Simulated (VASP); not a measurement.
# Li5Mg (P-62m) in VASP: further runs

The runs below take Li5Mg through single point, relaxation of cell and atoms, with PBEsol.

Program: VASP 6.6.1. These are calculated values, not measurements. Logs are shortened: lines on timing, memory, paths and dates and some standing lists are left out, and cuts for length are marked.

### Step 1. The cell of the first run

Symmetry: P-62m, No. 189, hexagonal system. Conventional cell: a = 4.300 Å, b = 4.300 Å, c = 4.083 Å, α = 90.00°, β = 90.00°, γ = 120.00°. Li (site symmetry m2m) has 10 Li at 2.42 to 2.61 Å and 2 Mg at 2.54 Å within 3.2 Å. Li (site symmetry -6) has 9 Li at 2.47 to 2.48 Å and 3 Mg at 2.48 Å within 3.3 Å. Mg (site symmetry -62m) has 12 Li at 2.48 to 2.54 Å within 3.3 Å.

### Step 2. Single point, PBEsol

INCAR reads:

```
  PREC = Accurate
  ENCUT = 520
  EDIFF = 1E-7
  ISMEAR = 1
  SIGMA = 0.1
  LREAL = False
  LASPH = True
  NELM = 60
  ALGO = Normal
  ISIF = 2
  LWAVE = False
  LCHARG = False
  GGA = PS
  NBANDS = 18
```

KPOINTS reads:

```
regular mesh
0
Gamma
  5 5 5
```

POSCAR reads:

```
Li5Mg
1.0
    4.3000303607      0.0000000000      0.0000000000
   -2.1500151803      3.7239355294      0.0000000000
    0.0000000000      0.0000000000      4.0831613613
Li Mg
5 1
Direct
    0.3501259373      0.0000000000      0.0000000000
    0.6666666667      0.3333333333      0.5000000000
    0.6498740627      0.6498740627      0.0000000000
    0.3333333333      0.6666666667      0.5000000000
    0.0000000000      0.3501259373      0.0000000000
    0.0000000000      0.0000000000      0.5000000000
```

Potentials or basis: VASP PAW PBE potentials, release 64 (Li_sv, Mg).

Command:

```
$ cat potpaw_PBE.64/Li_sv/POTCAR potpaw_PBE.64/Mg/POTCAR > POTCAR
$ mpirun -np 1 vasp_std > vasp.out
```

OUTCAR:

```text
PREC = Accurate
   ENCUT = 520
   EDIFF = 1E-7
   ISMEAR = 1
   LREAL = False
   LASPH = True
   NELM = 60
   ISIF = 2
   GGA = PS

 ion  position               nearest neighbor table
   1  0.350  0.000  0.000-   3 2.42   3 2.42   5 2.42   5 2.42   4 2.47   4 2.47   2 2.47   2 2.47
                             6 2.54   6 2.54
   2  0.667  0.333  0.500-   5 2.47   5 2.47   1 2.47   1 2.47   3 2.47   3 2.47   6 2.48   4 2.48
                             4 2.48   6 2.48   6 2.48   4 2.48
   3  0.650  0.650  0.000-   1 2.42   5 2.42   1 2.42   5 2.42   2 2.47   2 2.47   4 2.47   4 2.47
                             6 2.54   6 2.54
   4  0.333  0.667  0.500-   1 2.47   1 2.47   5 2.47   5 2.47   3 2.47   3 2.47   6 2.48   2 2.48
                             2 2.48   6 2.48   6 2.48   2 2.48
   5  0.000  0.350  0.000-   3 2.42   1 2.42   3 2.42   1 2.42   2 2.47   2 2.47   4 2.47   4 2.47
                             6 2.54   6 2.54
   6  0.000  0.000  0.500-   2 2.48   4 2.48   4 2.48   2 2.48   2 2.48   4 2.48   5 2.54   5 2.54
                             1 2.54   1 2.54   3 2.54   3 2.54

  LATTYP: Found a hexagonal cell.
 ALAT       =     4.3000303607
 C/A-ratio  =     0.9495657051

  Lattice vectors:

 A1 = (   4.3000303607,   0.0000000000,   0.0000000000)
 A2 = (  -2.1500151803,   3.7239355294,   0.0000000000)
 A3 = (   0.0000000000,   0.0000000000,   4.0831613613)

Analysis of symmetry for initial positions (statically):
=====================================================================
 Subroutine PRICEL returns:
 Original cell was already a primitive cell.

 Routine SETGRP: Setting up the symmetry group for a
 hexagonal supercell.

 Subroutine GETGRP returns: Found 12 space group operations
 (whereof 12 operations were pure point group operations)
 out of a pool of 24 trial point group operations.

The static configuration has the point symmetry D_3h.

Analysis of symmetry for dynamics (positions and initial velocities):
=====================================================================
 Subroutine PRICEL returns:
 Original cell was already a primitive cell.

 Routine SETGRP: Setting up the symmetry group for a
 hexagonal supercell.

 Subroutine GETGRP returns: Found 12 space group operations
 (whereof 12 operations were pure point group operations)
 out of a pool of 24 trial point group operations.

The dynamic configuration has the point symmetry D_3h.

 Subroutine INISYM returns: Found 12 space group operations
 (whereof 12 operations are pure point group operations),
 and found     1 'primitive' translations

----------------------------------------------------------------------------------------

                                     Primitive cell

  volume of cell :      65.3838

  direct lattice vectors                    reciprocal lattice vectors
     4.300030361  0.000000000  0.000000000     0.232556498  0.134266556  0.000000000
    -2.150015180  3.723935529  0.000000000     0.000000000  0.268533113  0.000000000
     0.000000000  0.000000000  4.083161361     0.000000000  0.000000000  0.244908274

  length of vectors
     4.300030361  4.300030361  4.083161361     0.268533113  0.268533113  0.244908274

  position of ions in fractional coordinates (direct lattice)
     0.350125937  0.000000000  0.000000000
     0.666666667  0.333333333  0.500000000
     0.649874063  0.649874063  0.000000000
     0.333333333  0.666666667  0.500000000
     0.000000000  0.350125937  0.000000000
     0.000000000  0.000000000  0.500000000

  ion indices of the primitive-cell ions
   primitive index   ion index
                 1           1
                 2           2
                 3           3
                 4           4
                 5           5
                 6           6

----------------------------------------------------------------------------------------

 KPOINTS: regular mesh

Automatic generation of k-mesh.
 Grid dimensions read from file:
 generate k-points for:    5    5    5

 Generating k-lattice:

[... 46 lines left out ...]
  Fermi-wavevector in a.u.,A,eV,Ry     =   1.044883  1.974543 14.854580  1.091781
  Thomas-Fermi vector in A             =   2.179655
   LORBIT       =      0    0 simple, 1 ext, 2 COOP (PROOUT), +10 PAW based schemes
   GGA     = PS    functional components
   LHFCALC =     F    Hartree Fock is set to
   AEXX    =    0.0000 exact exchange contribution
   IVDW    =     0    specifies the selected vdW correction
   LEPSILON=     F    determine dielectric tensor
   LRPA    =     F    only Hartree local field effects (RPA)
 non-spin polarized calculation
 Methfessel and Paxton  Order N= 1 SIGMA  =   0.10
  energy-cutoff  :      520.00
  volume of cell :       65.38
 maximum number of plane-waves:      1772
 NGX is ok and might be reduce to    32
   NGX = 15   NGY = 15   NGZ = 15

 number of electron      17.0000004 magnetization

 Free energy of the ion-electron system (eV)
  ---------------------------------------------------
  ext. energy  EPLUGINS =         0.00000000
  ---------------------------------------------------
  free energy    TOTEN  =        -8.43459736 eV

  energy without entropy =       -8.43252825  energy(sigma->0) =       -8.43390766

 E-fermi :   3.7062     XC(G=0):  -9.2078

 val. band max:        3.3017079016   @ k =   0.4000  -0.0000   0.2000
 cond. band min:       3.7111009212   @ k =   0.2000  -0.0000   0.0000
 fundamental gap:      0.4093930196
 Fermi energy:         3.7062043842

 k-point     1 :       0.0000    0.0000    0.0000
  band No.  band energies     occupation
      1     -41.4690      2.00000
      2     -41.2880      2.00000
      3     -41.2880      2.00000
      4     -41.2693      2.00000
      5     -41.2145      2.00000
      6      -1.7028      2.00000
[... 10 lines left out ...]
     17      12.5789      0.00000
     18      12.5790      0.00000

 k-point     2 :       0.2000   -0.0000    0.0000
  band No.  band energies     occupation
      1     -41.4520      2.00000
      2     -41.3041      2.00000
      3     -41.2945      2.00000
      4     -41.2620      2.00000
      5     -41.2167      2.00000
      6      -1.4535      2.00000
[... 10 lines left out ...]
     17      12.1204      0.00000
     18      12.7250      0.00000
[... 253 lines left out ...]
 k-point    15 :       0.4000    0.2000    0.4000
  band No.  band energies     occupation
      1     -41.3600      2.00000
      2     -41.3415      2.00000
      3     -41.3112      2.00000
      4     -41.2672      2.00000
      5     -41.2492      2.00000
      6       0.5447      2.00000
[... 10 lines left out ...]
     17      13.8259      0.00000
     18      15.4594      0.00000

------------------------ aborting loop because EDIFF is reached ----------------------------------------

  FORCE on cell =-STRESS in cart. coord.  units (eV):
  Direction    XX          YY          ZZ          XY          YZ          ZX
  --------------------------------------------------------------------------------------
  -------------------------------------------------------------------------------------
  Total       12.2586393     12.2586393     12.2068757      0.0000000      0.0000000      0.0000000
  in kB      300.3880358    300.3880358    299.1196107      0.0000000      0.0000000      0.0000000
  external PRESSURE =     299.9652274 kB  Pullay stress =       0.0000000 kB

 VOLUME and BASIS-vectors are now :
 -----------------------------------------------------------------------------
  energy-cutoff  :      520.00
  volume of cell :       65.38
      direct lattice vectors                 reciprocal lattice vectors
     4.300030361  0.000000000  0.000000000     0.232556498  0.134266556  0.000000000
    -2.150015180  3.723935529  0.000000000     0.000000000  0.268533113  0.000000000
     0.000000000  0.000000000  4.083161361     0.000000000  0.000000000  0.244908274

 POSITION                                       TOTAL-FORCE (eV/Angst)
 -----------------------------------------------------------------------------------
      1.50555      0.00000      0.00000         0.007770     -0.000000     -0.000000
      2.15002      1.24131      2.04158         0.000000     -0.000000      0.000000
      1.39724      2.42009      0.00000        -0.003885     -0.006729     -0.000000
     -0.00000      2.48262      2.04158         0.000000     -0.000000      0.000000
     -0.75278      1.30385      0.00000        -0.003885      0.006729      0.000000
      0.00000      0.00000      2.04158         0.000000     -0.000000      0.000000
 -----------------------------------------------------------------------------------
    total drift:                               -0.000001     -0.000001      0.000000

  FREE ENERGIE OF THE ION-ELECTRON SYSTEM (eV)
  ---------------------------------------------------
  free  energy   TOTEN  =        -8.4345973622 eV

  energy  without entropy=       -8.4325282501  energy(sigma->0) =       -8.43390766
```

Run time: 7 s. Hardware: 1 thread of Intel Xeon 8481C, shared host; peak memory 0.17 GiB.

Results:

| Quantity | Value |
| --- | --- |
| Free energy | -8.4346 eV |
| Largest force | 0.008 eV/Å |
| Band gap on the k mesh | zero (an odd number of electrons rules out a gap without spin polarisation) |

Forces on the atoms (eV/Å):
```
Li   0.008  0.000  0.000
Li   0.000  0.000  0.000
Li  -0.004 -0.007  0.000
Li   0.000  0.000  0.000
Li  -0.004  0.007  0.000
Mg   0.000  0.000  0.000
```

Caveat: the cutoff is under 1.25 times the usual one of these potentials, so pressure, stress and relaxed cells hold a basis-set (Pulay) error; the PAW data sets were made with another functional, which shifts forces and pressure a little.

### Step 3. Single point, PBEsol

This run uses another cell than the first one, of 14.41 Å³/atom.

INCAR reads:

```
SYSTEM = Li5Mg
ALGO = Normal
EDIFF = 1E-6
ENCUT = 520
GGA = PS
ISIF = 2
ISMEAR = 1
LASPH = .True.
LCHARG = .True.
LELF = .True.
LREAL = .False.
LVHAR = .True.
LWAVE = .False.
NBANDS = 18
NELM = 80
PREC = Accurate
SIGMA = 0.1
```

KPOINTS reads:

```
k-points
0
Gamma
  5 5 5
  0 0 0
```

POSCAR reads:

```
Li5Mg
1.0
    4.7135154968      0.0000000000      0.0000000000
   -2.3567577484      4.0820241613      0.0000000000
    0.0000000000      0.0000000000      4.4949686825
Li Mg
5 1
Direct
    0.3436601082      0.0000000000      0.0000000000
    0.6666666667      0.3333333333      0.5000000000
    0.6563398918      0.6563398918      0.0000000000
    0.3333333333      0.6666666667      0.5000000000
    0.0000000000      0.3436601082      0.0000000000
    0.0000000000      0.0000000000      0.5000000000
```

Potentials or basis: VASP PAW PBE potentials, release 64 (Li_sv, Mg).

Command:

```
$ cat potpaw_PBE.64/Li_sv/POTCAR potpaw_PBE.64/Mg/POTCAR > POTCAR
$ mpirun -np 1 vasp_std > vasp.out
```

Run time: 11 s. Hardware: 1 thread of Intel Xeon 8481C, shared host; peak memory 0.2 GiB.

Results (log left out):

```
Free energy            : -10.8720 eV
Largest force          : 0.009 eV/Å
Band gap on the k mesh : zero (an odd number of electrons rules out a gap without spin polarisation)
```

Forces on the atoms (eV/Å):
```
Li   0.009  0.000  0.000
Li   0.000  0.000  0.000
Li  -0.004 -0.008  0.000
Li   0.000  0.000  0.000
Li  -0.004  0.008  0.000
Mg   0.000  0.000  0.000
```

Levels at points of the mesh, in eV from the Fermi level:
```
           k point  band 6  band 7  band 8  band 9  band 10  band 11
(0.00, 0.00, 0.00)   -5.09   -0.74    0.96    0.96     2.03     2.22
```

Caveat: the cutoff is under 1.25 times the usual one of these potentials, so pressure, stress and relaxed cells hold a basis-set (Pulay) error; the PAW data sets were made with another functional, which shifts forces and pressure a little.

### Step 4. Relaxation of cell and atoms, PBEsol

This run uses another cell than the first one, of 20.29 Å³/atom.

INCAR reads:

```
SYSTEM = Li5Mg
PREC     = Accurate       ! precision mode
ENCUT    = 600            ! plane-wave cutoff, eV
EDIFF    = 1E-7           ! SCF threshold, eV
ISMEAR   = 1              ! smearing method
SIGMA    = 0.1            ! smearing width, eV
LREAL    = .False.        ! projectors in reciprocal space
LASPH    = .True.         ! aspherical terms in the spheres
NELM     = 100            ! most SCF steps
ALGO     = Normal         ! electronic algorithm
ISIF     = 3              ! what is computed and relaxed
LWAVE    = .False.        ! write WAVECAR
LCHARG   = .False.        ! write CHGCAR
GGA      = PS             ! functional
IBRION   = 2              ! ionic algorithm
NSW      = 80             ! ionic steps
EDIFFG   = -0.05          ! ionic threshold
```

KPOINTS reads:

```
Automatic mesh
0
Gamma
  5 5 5
  0 0 0
```

POSCAR reads:

```
Li5Mg
1.0
    5.2741260000      0.0000000000      0.0000000000
   -2.6370630000      4.5675270000      0.0000000000
    0.0000000000      0.0000000000      5.0531990000
Li Mg
5 1
Direct
    0.3322510000      0.0000000000      0.0000000000
    0.6666666667      0.3333333333      0.5000000000
    0.6677490000      0.6677490000      0.0000000000
    0.3333333333      0.6666666667      0.5000000000
    0.0000000000      0.3322510000      0.0000000000
    0.0000000000      0.0000000000      0.5000000000
```

Command:

```
$ cat potpaw_PBE.64/Li_sv/POTCAR potpaw_PBE.64/Mg/POTCAR > POTCAR
$ mpirun -np 1 vasp_std > vasp.out
```

Wall time 19 s (1 thread of Intel Xeon 8481C, shared host); peak memory 0.24 GiB.

Results (log left out):

```
Free energy                  : -11.7119 eV
Pressure after relaxing      : -0.3 GPa
Largest force after relaxing : 0.020 eV/Å
Band gap on the k mesh       : zero (an odd number of electrons rules out a gap without spin polarisation)
```

Forces in eV/Å, atoms in the order of the input:
```
Li   0.020  0.000  0.000
Li   0.000  0.000  0.000
Li  -0.010 -0.017  0.000
Li   0.000  0.000  0.000
Li  -0.010  0.017  0.000
Mg   0.000  0.000  0.000
```

Stress tensor (GPa, compression positive):
```
-0.26  0.00  0.00
 0.00 -0.26  0.00
 0.00  0.00 -0.35
```

Final structure:
```xyz
6
Lattice="5.2741 0.0000 0.0000 -2.6371 4.5675 0.0000 0.0000 0.0000 5.0532" Properties=species:S:1:pos:R:3 pbc="T T T"
Li    1.7523    0.0000    0.0000
Li    2.6371    1.5225    2.5266
Li    1.7609    3.0500    0.0000
Li    0.0000    3.0450    2.5266
Li   -0.8762    1.5176    0.0000
Mg    0.0000    0.0000    2.5266
```

Levels at points of the mesh, in eV from the Fermi level:
| k point | band 5 | band 6 | band 7 | band 8 | band 9 | band 10 | band 11 | band 12 |
| --- | --- | --- | --- | --- | --- | --- | --- | --- |
| (0.00, 0.00, 0.00) | -45.82 | -4.49 | -0.50 | 0.92 | 0.92 | 1.25 | 1.74 | 1.74 |

Caveat: the cutoff is under 1.25 times the usual one of these potentials, so pressure, stress and relaxed cells hold a basis-set (Pulay) error; the relaxation stopped at its first step, so nothing moved; the PAW data sets were made with another functional, which shifts forces and pressure a little.

### Step 5. Relaxation of cell and atoms, PBEsol, target pressure 20 GPa, at which the enthalpy is minimised

This run uses another cell than the first one, of 20.29 Å³/atom.

INCAR reads:

```
PREC = Accurate
ENCUT = 600
EDIFF = 1E-7
ISMEAR = 1
SIGMA = 0.1
LREAL = False
LASPH = True
NELM = 60
ALGO = Normal
ISIF = 3
LWAVE = False
LCHARG = False
GGA = PS
IBRION = 2
NSW = 80
EDIFFG = -0.05
PSTRESS = 200.0
```

KPOINTS reads:

```
Automatic mesh
0
Gamma
  5 5 5
```

POSCAR is that of step 4.

Command:

```
$ cat potpaw_PBE.64/Li_sv/POTCAR potpaw_PBE.64/Mg/POTCAR > POTCAR
$ mpirun -np 1 vasp_std > vasp.out
```

Run time: 80 s. Hardware: 1 thread of Intel Xeon 8481C, shared host; peak memory 0.28 GiB.

It converged, with:

| Quantity | Value |
| --- | --- |
| Free energy | -9.7262 eV |
| Relaxed volume | 12.20 Å³/atom |
| Relaxed cell | a = 4.454 Å, b = 4.454 Å, c = 4.260 Å, α = 90.00°, β = 90.00°, γ = 120.00° |
| Space group after relaxing (to 0.1 Å) | P-62m (No. 189) |
| Energy change on relaxing (the run minimises the enthalpy) | +330.9 meV/atom |
| Ionic steps | 6 |
| Pressure after relaxing | 20.1 GPa |
| Largest force after relaxing | 0.021 eV/Å |
| Band gap on the k mesh | zero (an odd number of electrons rules out a gap without spin polarisation) |

Forces in eV/Å, atoms in the order of the input:
```
Li   0.021  0.000  0.000
Li   0.000  0.000  0.000
Li  -0.010 -0.018  0.000
Li   0.000  0.000  0.000
Li  -0.010  0.018  0.000
Mg   0.000  0.000  0.000
```

Stress tensor (GPa, compression positive):
```
20.37  0.00  0.00
 0.00 20.37  0.00
 0.00  0.00 19.64
```

The path:
```tsv
step	energy change (eV)	largest force (eV/Å)	pressure (GPa)	volume (Å³)
1	0.0000	0.0196	-0.29	121.73
2	1.1353	0.2637	12.95	81.84
3	1.8015	0.3434	18.58	75.00
4	1.9822	0.3632	20.08	73.50
5	1.9764	0.2592	20.08	73.41
6	1.9856	0.0210	20.13	73.19
```

Final structure:
```xyz
6
Lattice="4.4539 0.0000 0.0000 -2.2270 3.8572 0.0000 0.0000 0.0000 4.2601" Properties=species:S:1:pos:R:3 pbc="T T T"
Li    1.5451    0.0000    0.0000
Li    2.2270    1.2857    2.1301
Li    1.4544    2.5191    0.0000
Li    0.0000    2.5715    2.1301
Li   -0.7725    1.3381    4.2601
Mg    0.0000    0.0000    2.1301
```

Levels at points of the mesh, in eV from the Fermi level:
| k point | band 5 | band 6 | band 7 | band 8 | band 9 | band 10 | band 11 | band 12 |
| --- | --- | --- | --- | --- | --- | --- | --- | --- |
| (0.00, 0.00, 0.00) | -45.05 | -5.34 | -0.90 | 1.01 | 1.01 | 2.43 | 2.54 | 2.54 |

Caveat: the cutoff is under 1.25 times the usual one of these potentials, so pressure, stress and relaxed cells hold a basis-set (Pulay) error; the cell is relaxed towards a set pressure, so the run minimises the enthalpy, not the energy; the volume moved by over 15 % at a fixed basis, so the end points are rough; the PAW data sets were made with another functional, which shifts forces and pressure a little; the relaxation stopped at a loose force limit of 0.05 eV/Å, so its end isn't a converged minimum.

### Step 6. Summary

```csv
task,cell,cutoff (eV),gap on the mesh (eV),pressure (GPa),largest force (eV/Å)
single point,"a = 4.300, b = 4.300, c = 4.083 Å, angles 90.0, 90.0, 120.0°, 6 atoms, atomic positions A",520,none,-,0.01
single point,"a = 4.714, b = 4.714, c = 4.495 Å, angles 90.0, 90.0, 120.0°, 6 atoms, atomic positions B",520,none,-,0.01
relaxation of cell and atoms,"relaxed from a = 5.274, b = 5.274, c = 5.053 Å, angles 90.0, 90.0, 120.0°, 6 atoms, atomic positions C",600,none,-0.3,0.02
relaxation of cell and atoms,"relaxed to 20 GPa from a = 5.274, b = 5.274, c = 5.053 Å, angles 90.0, 90.0, 120.0°, 6 atoms, atomic positions C",600,none,20.1,0.02
```

Alike in all rows: level PBEsol; potentials or basis VASP PAW PBE potentials, release 64 (Li_sv, Mg); no spin polarisation; k mesh 5 × 5 × 5; smearing methfessel-paxton 0.1 eV.

Caveats: the cutoff is under 1.25 times the usual one of these potentials, so pressure, stress and relaxed cells hold a basis-set (Pulay) error; the PAW data sets were made with another functional, which shifts forces and pressure a little; the relaxation stopped at its first step, so nothing moved (at least some runs); the cell is relaxed towards a set pressure, so the run minimises the enthalpy, not the energy (at least some runs); the volume moved by over 15 % at a fixed basis, so the end points are rough (at least some runs); the relaxation stopped at a loose force limit of 0.05 eV/Å, so its end isn't a converged minimum (at least some runs).

Total energies depend on the potentials used, so only differences within one code and one set of settings carry meaning.

The gap in the log of VASP goes by the Fermi energy; the results here count the filled bands.